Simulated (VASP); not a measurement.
# TlS (R-3m) in VASP: single point with PBEsol

Aim: the single point of TlS with PBEsol.

All numbers are computed with VASP 6.6.1; they aren't measurements. Logs are shortened: lines on timing, memory, paths and dates and some standing lists are left out, and cuts for length are marked.

## (1) The cell of the first run

Symmetry: R-3m, No. 166, trigonal system. Conventional cell: a = 4.003 Å, b = 4.003 Å, c = 21.911 Å, α = 90.00°, β = 90.00°, γ = 120.00°. Within 3.6 Å of Tl (site symmetry -3m) lie 6 S at 2.75 Å. Tl (site symmetry -3m) has 6 S at 3.16 Å and 12 Tl at 4.00 to 4.32 Å within 4.4 Å. S (site symmetry 3m) has 6 Tl at 2.75 to 3.16 Å within 3.6 Å.

## (2) Single point, PBEsol

The input, INCAR:

```
SYSTEM = TlS
PREC = Accurate ; ENCUT = 500
EDIFF = 1E-6 ; ISMEAR = -1
SIGMA = 0.05 ; LREAL = .False.
LASPH = .True. ; NELM = 120
ALGO = Normal ; ISIF = 2
LWAVE = .False. ; LCHARG = .False.
GGA = PS ; NBANDS = 27
GGA_COMPAT = .False.
```

The input, KPOINTS:

```
regular mesh
0
Gamma
  13 13 13
  0 0 0
```

The input, POSCAR:

```
TlS
1.0
    2.0013345000      1.1554710123      7.3035166667
   -2.0013345000      1.1554710123      7.3035166667
    0.0000000000     -2.3109420246      7.3035166667
Tl S
2 2
Direct
    0.0000000000      0.0000000000      0.0000000000
    0.5000000000      0.5000000000      0.5000000000
    0.7351030000      0.7351030000      0.7351030000
    0.2648970000      0.2648970000      0.2648970000
```

Potentials or basis: VASP PAW PBE potentials, release 64 (Tl_d, S).

Run with:

```sh
$ cat potpaw_PBE.64/Tl_d/POTCAR potpaw_PBE.64/S/POTCAR > POTCAR
$ mpirun -np 1 vasp_std > vasp.out
```

OUTCAR:

```text
SYSTEM = TlS
   PREC = Accurate
   ENCUT = 500
   EDIFF = 1E-6
   ISMEAR = -1
   LREAL = .False.
   LASPH = .True.
   NELM = 120
   ISIF = 2
   GGA = PS

 ion  position               nearest neighbor table
   1  0.000  0.000  0.000-   3 2.75   4 2.75   3 2.75   3 2.75   4 2.75   4 2.75
   2  0.500  0.500  0.500-   4 3.16   3 3.16   4 3.16   4 3.16   3 3.16   3 3.16
   3  0.735  0.735  0.735-   1 2.75   1 2.75   1 2.75   2 3.16   2 3.16   2 3.16
   4  0.265  0.265  0.265-   1 2.75   1 2.75   1 2.75   2 3.16   2 3.16   2 3.16

  LATTYP: Found a trigonal (rhomboedric) cell.
 ALAT       =     7.6604052596
 COS(alpha) =     0.8634895595

  Lattice vectors:

 A1 = (   2.0013345000,   1.1554710123,   7.3035166667)
 A2 = (  -2.0013345000,   1.1554710123,   7.3035166667)
 A3 = (   0.0000000000,  -2.3109420246,   7.3035166667)

Analysis of symmetry for initial positions (statically):
=====================================================================
 Subroutine PRICEL returns:
 Original cell was already a primitive cell.

 Routine SETGRP: Setting up the symmetry group for a
 trigonal (rhombohedral) supercell.

 Subroutine GETGRP returns: Found 12 space group operations
 (whereof 12 operations were pure point group operations)
 out of a pool of 12 trial point group operations.

The static configuration has the point symmetry D_3d.

Analysis of symmetry for dynamics (positions and initial velocities):
=====================================================================
 Subroutine PRICEL returns:
 Original cell was already a primitive cell.

 Routine SETGRP: Setting up the symmetry group for a
 trigonal (rhombohedral) supercell.

 Subroutine GETGRP returns: Found 12 space group operations
 (whereof 12 operations were pure point group operations)
 out of a pool of 12 trial point group operations.

The dynamic configuration has the point symmetry D_3d.

 Subroutine INISYM returns: Found 12 space group operations
 (whereof 12 operations are pure point group operations),
 and found     1 'primitive' translations

----------------------------------------------------------------------------------------

                                     Primitive cell

  volume of cell :     101.3356

  direct lattice vectors                    reciprocal lattice vectors
     2.001334500  1.155471012  7.303516667     0.249833299  0.144241322  0.045640114
    -2.001334500  1.155471012  7.303516667    -0.249833299  0.144241322  0.045640114
     0.000000000 -2.310942025  7.303516667     0.000000000 -0.288482645  0.045640114

  length of vectors
     7.660405260  7.660405260  7.660405260     0.292070636  0.292070636  0.292070636

  position of ions in fractional coordinates (direct lattice)
     0.000000000  0.000000000  0.000000000
     0.500000000  0.500000000  0.500000000
     0.735103000  0.735103000  0.735103000
     0.264897000  0.264897000  0.264897000

  ion indices of the primitive-cell ions
   primitive index   ion index
                 1           1
                 2           2
                 3           3
                 4           4

----------------------------------------------------------------------------------------

 KPOINTS: regular mesh

Automatic generation of k-mesh.
 Grid dimensions read from file:
 generate k-points for:   13   13   13

 Generating k-lattice:

  Cartesian coordinates                     Fractional coordinates (reciprocal lattice)
     0.019217946  0.011095486  0.003510778     0.076923077  0.000000000  0.000000000
    -0.019217946  0.011095486  0.003510778     0.000000000  0.076923077  0.000000000
     0.000000000 -0.022190973  0.003510778     0.000000000  0.000000000  0.076923077

  Length of vectors
     0.022466972  0.022466972  0.022466972

  Shift w.r.t. Gamma in fractional coordinates (k-lattice)
     0.000000000  0.000000000  0.000000000

 Subroutine IBZKPT returns following result:
 ===========================================

 Found    231 irreducible k-points:

 Following reciprocal coordinates:
            Coordinates               Weight
  0.000000  0.000000  0.000000      1.000000
  0.076923 -0.000000  0.000000      6.000000
  0.153846 -0.000000  0.000000      6.000000
  0.230769  0.000000  0.000000      6.000000
  0.307692 -0.000000  0.000000      6.000000
  0.384615  0.000000  0.000000      6.000000
[... 16 lines left out ...]
  0.384615  0.153846  0.000000     12.000000
  0.461538  0.153846  0.000000     12.000000
 [... further k-points ...]
   k-points           NKPTS =    231   k-points in BZ     NKDIM =    231   number of bands    NBANDS=     27
   number of dos      NEDOS =    301   number of ions     NIONS =      4
   total plane-waves  NPLWV = 175616
   dimension x,y,z NGX =    56 NGY =   56 NGZ =   56
   dimension x,y,z NGXF=   112 NGYF=  112 NGZF=  112
   ions per type =               2   2
   NGX,Y,Z   is equivalent  to a cutoff of  12.15, 12.15, 12.15 a.u.
   NGXF,Y,Z  is equivalent  to a cutoff of  24.31, 24.31, 24.31 a.u.
 SYSTEM =  TlS
   PREC   = accura    normal or accurate (medium, high low for compatibility)
   ISTART =      0    job   : 0-new  1-cont  2-samecut
   ICHARG =      2    charge: 1-file 2-atom 10-const
   ISPIN  =      1    spin polarized calculation?
   LNONCOLLINEAR =      F non collinear calculations
   LSORBIT =      F    spin-orbit coupling
   LASPH  =      T    aspherical Exc in radial PAW
   ENCUT  =  500.0 eV  36.75 Ry    6.06 a.u.  13.97 13.97 13.97*2*pi/ulx,y,z
   NELM   =    120;   NELMIN=  2; NELMDL= -5     # of ELM steps
   EDIFF  = 0.1E-05   stopping-criterion for ELM
   LREAL  =      F    real-space projection
   EDIFFG = 0.1E-04   stopping-criterion for IOM
   NSW    =      0    number of steps for IOM
   IBRION =     -1    ionic relax: 0-MD 1-quasi-New 2-CG
   NFREE  =      0    steps in history (QN), initial steepest desc. (CG)
   ISIF   =      2    stress and relaxation
   ISYM   =      2    0-nonsym 1-usesym 2-fastsym
   POTIM  = 0.5000    time-step for ionic-motion
   TEBEG  =    0.0;   TEEND  =   0.0 temperature during run
   PSTRESS=    0.0 pullay stress
   NELECT =      38.0000    total number of electrons
   NUPDOWN=      -1.0000    fix difference up-down
   EMIN   =  10.00;   EMAX   =-10.00  energy-range for DOS
   EFERMI =   0.00;   METHOD = LEGACY
   ISMEAR =    -1;   SIGMA  =   0.05  broadening in eV -4-tet -1-fermi 0-gaus
   EFERMI_NEDOS =   21; number of points for ismear=-14 and -15
   IALGO  =     38    algorithm
   IMIX   =      4    mixing-type and parameters
     AMIX     =   0.40;   BMIX     =  1.00
     AMIX_MAG =   1.60;   BMIX_MAG =  1.00
  volume/ion in A,a.u.               =      25.33       170.96
  Fermi-wavevector in a.u.,A,eV,Ry     =   1.180544  2.230904 18.962211  1.393683
  Thomas-Fermi vector in A             =   2.316834
   LORBIT       =      0    0 simple, 1 ext, 2 COOP (PROOUT), +10 PAW based schemes
   GGA     = PS    functional components
   LHFCALC =     F    Hartree Fock is set to
   AEXX    =    0.0000 exact exchange contribution
   IVDW    =     0    specifies the selected vdW correction
   LEPSILON=     F    determine dielectric tensor
   LRPA    =     F    only Hartree local field effects (RPA)
 non-spin polarized calculation
  energy-cutoff  :      500.00
  volume of cell :      101.34
 maximum number of plane-waves:      2601
   NGX = 27   NGY = 27   NGZ = 27

 number of electron      37.9999998 magnetization

 Free energy of the ion-electron system (eV)
  ---------------------------------------------------
  ext. energy  EPLUGINS =         0.00000000
  ---------------------------------------------------
  free energy    TOTEN  =       -14.87460201 eV

  energy without entropy =      -14.87182979  energy(sigma->0) =      -14.87321590

 E-fermi :   4.8590     XC(G=0):  -9.8644

 val. band max:        4.8258407902   @ k =  -0.4615   0.3846   0.3846
 cond. band min:       4.8805231991   @ k =  -0.4615   0.4615   0.3846
 fundamental gap:      0.0546824089
 Fermi energy:         4.8589706688

 k-point     1 :       0.0000    0.0000    0.0000
  band No.  band energies     occupation
      1      -8.4238      2.00000
      2      -7.2555      2.00000
      3      -6.3775      2.00000
      4      -6.3775      2.00000
      5      -6.2647      2.00000
      6      -6.1613      2.00000
[... 19 lines left out ...]
     26      12.4680      0.00000
     27      12.5727      0.00000

 k-point     2 :       0.0769   -0.0000    0.0000
  band No.  band energies     occupation
      1      -8.3767      2.00000
      2      -7.3289      2.00000
      3      -6.3694      2.00000
      4      -6.3014      2.00000
      5      -6.2568      2.00000
      6      -6.1606      2.00000
[... 19 lines left out ...]
     26      12.0890      0.00000
     27      12.6326      0.00000

 k-point     3 :       0.1538   -0.0000    0.0000
  band No.  band energies     occupation
      1      -8.2439      2.00000
      2      -7.4756      2.00000
      3      -6.3490      2.00000
      4      -6.2468      2.00000
      5      -6.2168      2.00000
      6      -6.1563      2.00000
[... 19 lines left out ...]
     26      11.5635      0.00000
     27      12.0379      0.00000

 k-point     4 :       0.2308    0.0000    0.0000
  band No.  band energies     occupation
      1      -8.0581      2.00000
      2      -7.6042      2.00000
      3      -6.3266      2.00000
      4      -6.2438      2.00000
      5      -6.1902      2.00000
      6      -6.1429      2.00000
[... 19 lines left out ...]
     26      11.1863      0.00000
     27      11.7341      0.00000
[... 516 lines left out ...]
      4      -6.2246      2.00000
      5      -6.2049      2.00000
      6      -6.1315      2.00000
[... 19 lines left out ...]
     26      11.2558      0.00000
     27      12.6523      0.00000

 k-point    23 :       0.3846    0.1538    0.0000
  band No.  band energies     occupation
      1      -7.8189      2.00000
      2      -7.7030      2.00000
      3      -6.2436      2.00000
      4      -6.2340      2.00000
      5      -6.1805      2.00000
      6      -6.1047      2.00000
[... 19 lines left out ...]
     26      11.3636      0.00000
     27      12.5540      0.00000

 k-point    24 :       0.4615    0.1538    0.0000
  band No.  band energies     occupation
      1      -7.8500      2.00000
      2      -7.5819      2.00000
      3      -6.2454      2.00000
      4      -6.2144      2.00000
      5      -6.1511      2.00000
      6      -6.0855      2.00000
[... 19 lines left out ...]
     26      11.4240      0.00000
     27      12.5522      0.00000

 [... further k-points ...]
[... 5 lines left out ...]
  --------------------------------------------------------------------------------------
  -------------------------------------------------------------------------------------
  Total       -1.0868622     -1.0868622     -1.3927145      0.0000000      0.0000000      0.0000000
  in kB      -17.1839523    -17.1839523    -22.0196627      0.0000000      0.0000000      0.0000000
  external PRESSURE =     -18.7958558 kB  Pullay stress =       0.0000000 kB

 VOLUME and BASIS-vectors are now :
 -----------------------------------------------------------------------------
  energy-cutoff  :      500.00
  volume of cell :      101.34
      direct lattice vectors                 reciprocal lattice vectors
     2.001334500  1.155471012  7.303516667     0.249833299  0.144241322  0.045640114
    -2.001334500  1.155471012  7.303516667    -0.249833299  0.144241322  0.045640114
     0.000000000 -2.310942025  7.303516667     0.000000000 -0.288482645  0.045640114

 POSITION                                       TOTAL-FORCE (eV/Angst)
 -----------------------------------------------------------------------------------
      0.00000      0.00000      0.00000        -0.000000     -0.000000     -0.000000
      0.00000      0.00000     10.95528         0.000000      0.000000      0.000000
      0.00000      0.00000     16.10651        -0.000000     -0.000000      0.061083
      0.00000      0.00000      5.80404        -0.000000     -0.000000     -0.061083
 -----------------------------------------------------------------------------------
    total drift:                               -0.000000     -0.000000      0.000000

  FREE ENERGIE OF THE ION-ELECTRON SYSTEM (eV)
  ---------------------------------------------------
  free  energy   TOTEN  =       -14.8746020070 eV

  energy  without entropy=      -14.8718297853  energy(sigma->0) =      -14.87321590
```

Wall time 16 min (1 thread of Intel Xeon Platinum 8488C (Sapphire Rapids), shared host); peak memory 0.76 GiB.

What came out:

* Free energy: -14.8746 eV
* Pressure: -1.9 GPa
* Largest force: 0.061 eV/Å
* Band gap on the k mesh: zero (bands 19 and 20 overlap by 0.30 eV)

Forces in eV/Å, atoms in the order of the input:
```
Tl   0.000  0.000  0.000
Tl   0.000  0.000  0.000
S    0.000  0.000  0.061
S    0.000  0.000 -0.061
```

Stress tensor (GPa, compression positive):
```
-1.72  0.00  0.00
 0.00 -1.72  0.00
 0.00  0.00 -2.20
```

Levels at points of the mesh, in eV from the Fermi level:
```
           k point  band 15  band 16  band 17  band 18  band 19  band 20  band 21  band 22  band 23  band 24
(0.00, 0.00, 0.00)    -2.02    -1.48    -1.48    -0.89    -0.89     1.87     2.31     4.49     4.49     6.55
```

Caveat: the PAW data sets were made with another functional, which shifts forces and pressure a little; spin-orbit coupling is left out, which moves the levels of the heavy elements.
